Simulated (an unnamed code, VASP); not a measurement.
# Cross-check of CuSe2 between VASP and the unnamed code, part 2 of 2

Aim: how closely do two programs agree when they are given the same cell, functional and k mesh? Of the first pair: The structure shown is the start of the unnamed-code relaxation below; VASP solves that cell, so the two are compared at the walk's first step.

VASP 6.6.1 and the unnamed code.

So far: The structure; the unnamed code: relaxation, RPBE; VASP: single point, RPBE, start cell, pair 1.

## Step 3: VASP: single point, RPBE, start cell, pair 1 (continued)

Level of this step: RPBE, no spin polarisation; plane waves and PAW (Se, Cu) (VASP).

Numbers of over 12 decimals in the logs are rounded to 6 here.

OUTCAR, selected parts (step 3):

```text
ion  position               nearest neighbor table
   1  0.000  0.000  0.369-   3 2.48   3 2.48   3 2.48
   2  0.667  0.333  0.280-   3 2.48   3 2.48   3 2.48
   3  0.333  0.667  0.325-   1 2.48   2 2.48   1 2.48   2 2.48   1 2.48   2 2.48

  LATTYP: Found a hexagonal cell.
 ALAT       =     3.6766030000
 C/A-ratio  =     7.8762455451

 Subroutine GETGRP returns: Found 12 space group operations
 (whereof  6 operations were pure point group operations)

The static configuration has the point symmetry C_3v.
 The point group associated with its full space group is D_3d.

 Found      8 irreducible k-points:

   k-points           NKPTS =      8   k-points in BZ     NKDIM =      8   number of bands    NBANDS=     17

   dimension x,y,z NGX =    28 NGY =   28 NGZ =  216
   dimension x,y,z NGXF=    56 NGYF=   56 NGZF=  432

   ENCUT  =  520.0 eV  38.22 Ry    6.18 a.u.   6.84  6.84 53.84*2*pi/ulx,y,z

   NELECT =      23.0000    total number of electrons

 k-points in reciprocal lattice and weights: Automatic mesh
   0.00000000  0.00000000  0.00000000       0.020
   0.14285714  0.00000000  0.00000000       0.122
   0.28571429  0.00000000  0.00000000       0.122
   0.42857143  0.00000000  0.00000000       0.122
   0.14285714  0.14285714  0.00000000       0.122
   0.28571429  0.14285714  0.00000000       0.245
   0.42857143  0.14285714  0.00000000       0.122
   0.28571429  0.28571429  0.00000000       0.122

 dipolmoment           0.000000      0.000000      0.000003 electrons x Angstroem

 average (electrostatic) potential at core
       1 -62.1588       2 -62.1588       3 -75.8080

 E-fermi :  -3.5456

 k-point     1 :       0.0000    0.0000    0.0000
  band No.  band energies     occupation
    ...
      7      -6.9690      2.00000
      8      -6.1112      2.00000
      9      -4.2649      2.00000
     10      -3.6856      1.88525
     11      -3.6856      1.88524
     12      -2.8402      0.00000
     13      -2.8402      0.00000
     14       0.6695      0.00000
     15       1.2524      0.00000
     16       1.6352      0.00000
    ...

 k-point     2 :       0.1429    0.0000    0.0000
  band No.  band energies     occupation
    ...
      8      -6.2608      2.00000
      9      -4.7849      2.00000
     10      -4.1349      1.99998
     11      -4.0263      1.99987
     12      -3.5757      1.29146
     13      -2.8012      0.00000
     14       1.2089      0.00000
     15       1.5016      0.00000
     16       2.0512      0.00000
     17       2.1904      0.00000

 k-point     3 :       0.2857    0.0000    0.0000
  band No.  band energies     occupation
    ...
      8      -6.5976      2.00000
      9      -5.9271      2.00000
     10      -4.9527      2.00000
     11      -4.7237      2.00000
     12      -3.6098      1.56624
     13      -2.8380      0.00000
     14       1.1370      0.00000
     15       2.0405      0.00000
     16       2.2424      0.00000
     17       2.9585      0.00000

  Total       -0.0428532     -0.0428532      0.6077872      0.0000000     -0.0000000      0.0000000
  in kB       -0.2025367     -0.2025367      2.8725790      0.0000000     -0.0000000      0.0000000
  external PRESSURE =       0.8225019 kB  Pullay stress =       0.0000000 kB

  energy-cutoff  :      520.00
  volume of cell :      338.99
      direct lattice vectors                 reciprocal lattice vectors
     3.676603000  0.000000000  0.000000000     0.271990204  0.157033640  0.000000000
    -1.838302000  3.184032000  0.000000000     0.000000000  0.314067195  0.000000000
     0.000000000  0.000000000 28.957828000     0.000000000  0.000000000  0.034532977

 POSITION                                       TOTAL-FORCE (eV/Angst)
 -----------------------------------------------------------------------------------
      0.00000      0.00000     10.69014        -0.000000      0.000000      0.237852
      1.83830      1.06134      8.11123         0.000000      0.000000     -0.237852
     -0.00000      2.12269      9.40069         0.000000      0.000000     -0.000000
 -----------------------------------------------------------------------------------
    total drift:                               -0.000269     -0.000002      0.000521

  FREE ENERGIE OF THE ION-ELECTRON SYSTEM (eV)
  ---------------------------------------------------
  free  energy   TOTEN  =        -9.0766381711 eV

  energy  without entropy=       -9.0355205676  energy(sigma->0) =       -9.05607937

 vacuum level on the upper side and lower side of the slab         1.721         1.721

 total charge
# of ion       s       p       d       tot
------------------------------------------
    1        1.491   2.204   0.034   3.728
    2        1.491   2.204   0.034   3.728
    3        0.402   0.431   9.062   9.895
--------------------------------------------------
tot          3.384   4.839   9.130  17.352

[... 3 further parts left out ...]
```

This run has no spin polarisation, so a moment on Cu, if there is one, isn't seen. Its electron count is odd, so without a moment it is a metal by construction.

## Step 4: Comparison

Known differences besides the potentials themselves: the unnamed code cuts the interaction across the vacuum, VASP repeats the sheet with a dipole correction (LDIPOL); the data sets hold 51 valence electrons in the unnamed code (on its default PAW (the set named soft_2) files) and 23 in VASP; the cutoff is 420 eV in the unnamed code and 520 eV in VASP; the unnamed code makes its cores anew for this functional, VASP keeps those of its PBE data sets. Total energies have different zeros and are not compared.

Forces (eV/Å; atoms numbered as in POSCAR):

```tsv
atom	unnamed code x, y, z	VASP x, y, z
Se1	0.000, 0.000, 0.216	0.000, 0.000, 0.238
Se2	0.000, 0.000, -0.216	0.000, 0.000, -0.238
Cu3	0.000, 0.000, 0.000	0.000, 0.000, 0.000
```

The forces differ by 10 meV/Å r.m.s., which is 9.3 % of the r.m.s. force of 0.112 eV/Å (both taken over all components). Where the cell holds vacuum, a pressure given here is an average over it and none of the material.

## Step 5: unnamed code: relaxation, RPBE

This run makes the geometry at which the two programs are then compared.

The structure compared here is the end of the unnamed-code relaxation.

This is the run of step 2 again, met here at its other cell.

## Step 6: VASP: single point, RPBE, relaxed cell, pair 2

The same cell, functional, mesh and smearing now go to VASP, with its own data sets.

INCAR reads:

```
SYSTEM = CuSe2
PREC = Accurate
ENCUT = 520
EDIFF = 1E-06
NELM = 120
ISMEAR = -1
SIGMA = 0.05
LREAL = .FALSE.
ALGO = Normal
GGA = RP
NBANDS = 17
LASPH = .TRUE.
LORBIT = 11
LWAVE = .FALSE.
LCHARG = .FALSE.
ISIF = 2
LDIPOL = .TRUE.
IDIPOL = 3
DIPOL = 0.5 0.5 0.325
LVHAR = .TRUE.
GGA_COMPAT = .FALSE.
NELMDL = -8
```

POSCAR reads:

```
CuSe2
1.0
    3.5563844081     -0.0000000028      0.0000000000
   -1.7781922016      3.0799192444      0.0000000000
    0.0000000000      0.0000000000     28.9578282070
Se Cu
2 1
Direct
    0.0000000000      0.0000000000      0.3730186495
    0.6666666667      0.3333333333      0.2762488382
    0.3333333333      0.6666666667      0.3246337439
```

KPOINTS reads:

```
Automatic mesh
0
Gamma
7 7 1
0 0 0
```

PAW data sets: Se and Cu (PBE family, release 64).

Command:

```console
> mpirun -np 1 vasp_std
```

Output:

```text
[banner, memory and clock lines left out]
running    1 mpi-ranks, on    1 nodes
[...]
[... a notice as in an earlier step ...]

 LDA part: xc-table for (Slater+PW92), standard interpolation
 POSCAR, INCAR and KPOINTS ok, starting setup
[...]
entering main loop
       N       E                     dE             d eps       ncg     rms          rms(c)
DAV:   1     0.177444732287E+03    0.17744E+03   -0.70002E+03   272   0.953E+02
DAV:   2     0.121680954020E+02   -0.16528E+03   -0.15564E+03   328   0.223E+02
DAV:   3    -0.104867799791E+02   -0.22655E+02   -0.21317E+02   376   0.809E+01
DAV:   4    -0.119319399772E+02   -0.14452E+01   -0.14211E+01   356   0.289E+01
[...]
DAV:  25    -0.910767173103E+01   -0.23161E-05   -0.16364E-07   282   0.313E-03    0.132E-03
DAV:  26    -0.910767346418E+01   -0.17332E-05   -0.11732E-07   281   0.106E-02    0.370E-04
DAV:  27    -0.910767431626E+01   -0.85208E-06   -0.39444E-08   284   0.443E-03
   1 F= -.91076743E+01 E0= -.90936883E+01  d E =-.279721E-01
```

Parts of OUTCAR (step 6):

```text
  Total        0.0893883      0.0893883      0.1045819      0.0000000      0.0000000     -0.0000000
  in kB        0.4515202      0.4515202      0.5282667      0.0000000      0.0000000     -0.0000000
  external PRESSURE =       0.4771024 kB  Pullay stress =       0.0000000 kB

 POSITION                                       TOTAL-FORCE (eV/Angst)
 -----------------------------------------------------------------------------------
      0.00000      0.00000     10.80181         0.000000     -0.000000      0.038738
      1.77819      1.02664      7.99957         0.000000      0.000000     -0.038738
      0.00000      2.05328      9.40069        -0.000000      0.000000     -0.000000
 -----------------------------------------------------------------------------------
    total drift:                               -0.000002      0.000002      0.000372

  FREE ENERGIE OF THE ION-ELECTRON SYSTEM (eV)
  ---------------------------------------------------
  free  energy   TOTEN  =        -9.1076743163 eV

  energy  without entropy=       -9.0797022618  energy(sigma->0) =       -9.09368829

[... 1 part as in an earlier step ...]

[... 2 further parts left out ...]
[key lines of the parts left out:]
E-fermi :  -3.4911
```

## Step 7: Comparison

What differs besides the data sets and the points named for the pairs above, as far as they apply: the data sets hold 51 valence electrons in the unnamed code (on its default PAW (the set named soft_2) files) and 23 in VASP. Total energies have different zeros and are not compared.

The largest component of a force difference here is 34 meV/Å. Where the cell holds vacuum, a pressure given here is an average over it and none of the material.

## Step 8: Results

| Quantity | Value |
| --- | --- |
| r.m.s. force difference (single point, RPBE, start cell, pair 1) | 10 meV/Å |
| r.m.s. force difference (single point, RPBE, relaxed cell, pair 2) | 16 meV/Å |

The r.m.s. force difference is 16 meV/Å (single point, RPBE, relaxed cell, pair 2), beyond the 12 meV/Å picked in this series as the mark of a large difference. The data sets hold unlike numbers of valence electrons (51 in the unnamed code and 23 in VASP), so part of the differences may come from the potentials. What causes the difference of the single point, RPBE, relaxed cell, pair 2 pair stays open here. Such differences can come from data sets, numerical settings and the points named under the comparisons, not from the functional's error against experiment.

[Lines on the potential files, build, host, timing and source positions are cut from VASP's logs without a mark.]

[Logs are printed without paths, hosts, clocks, repeated set-up lines and the standing remarks that a program may print on its own settings, such as how far it seeks lower states.]

[Hosts, paths, dates, database ids (printed as entryN), source tags and the programs' standing remarks are cut or masked in the printed files.]

[VASP runs that did not converge can be left out without a line of their own.]
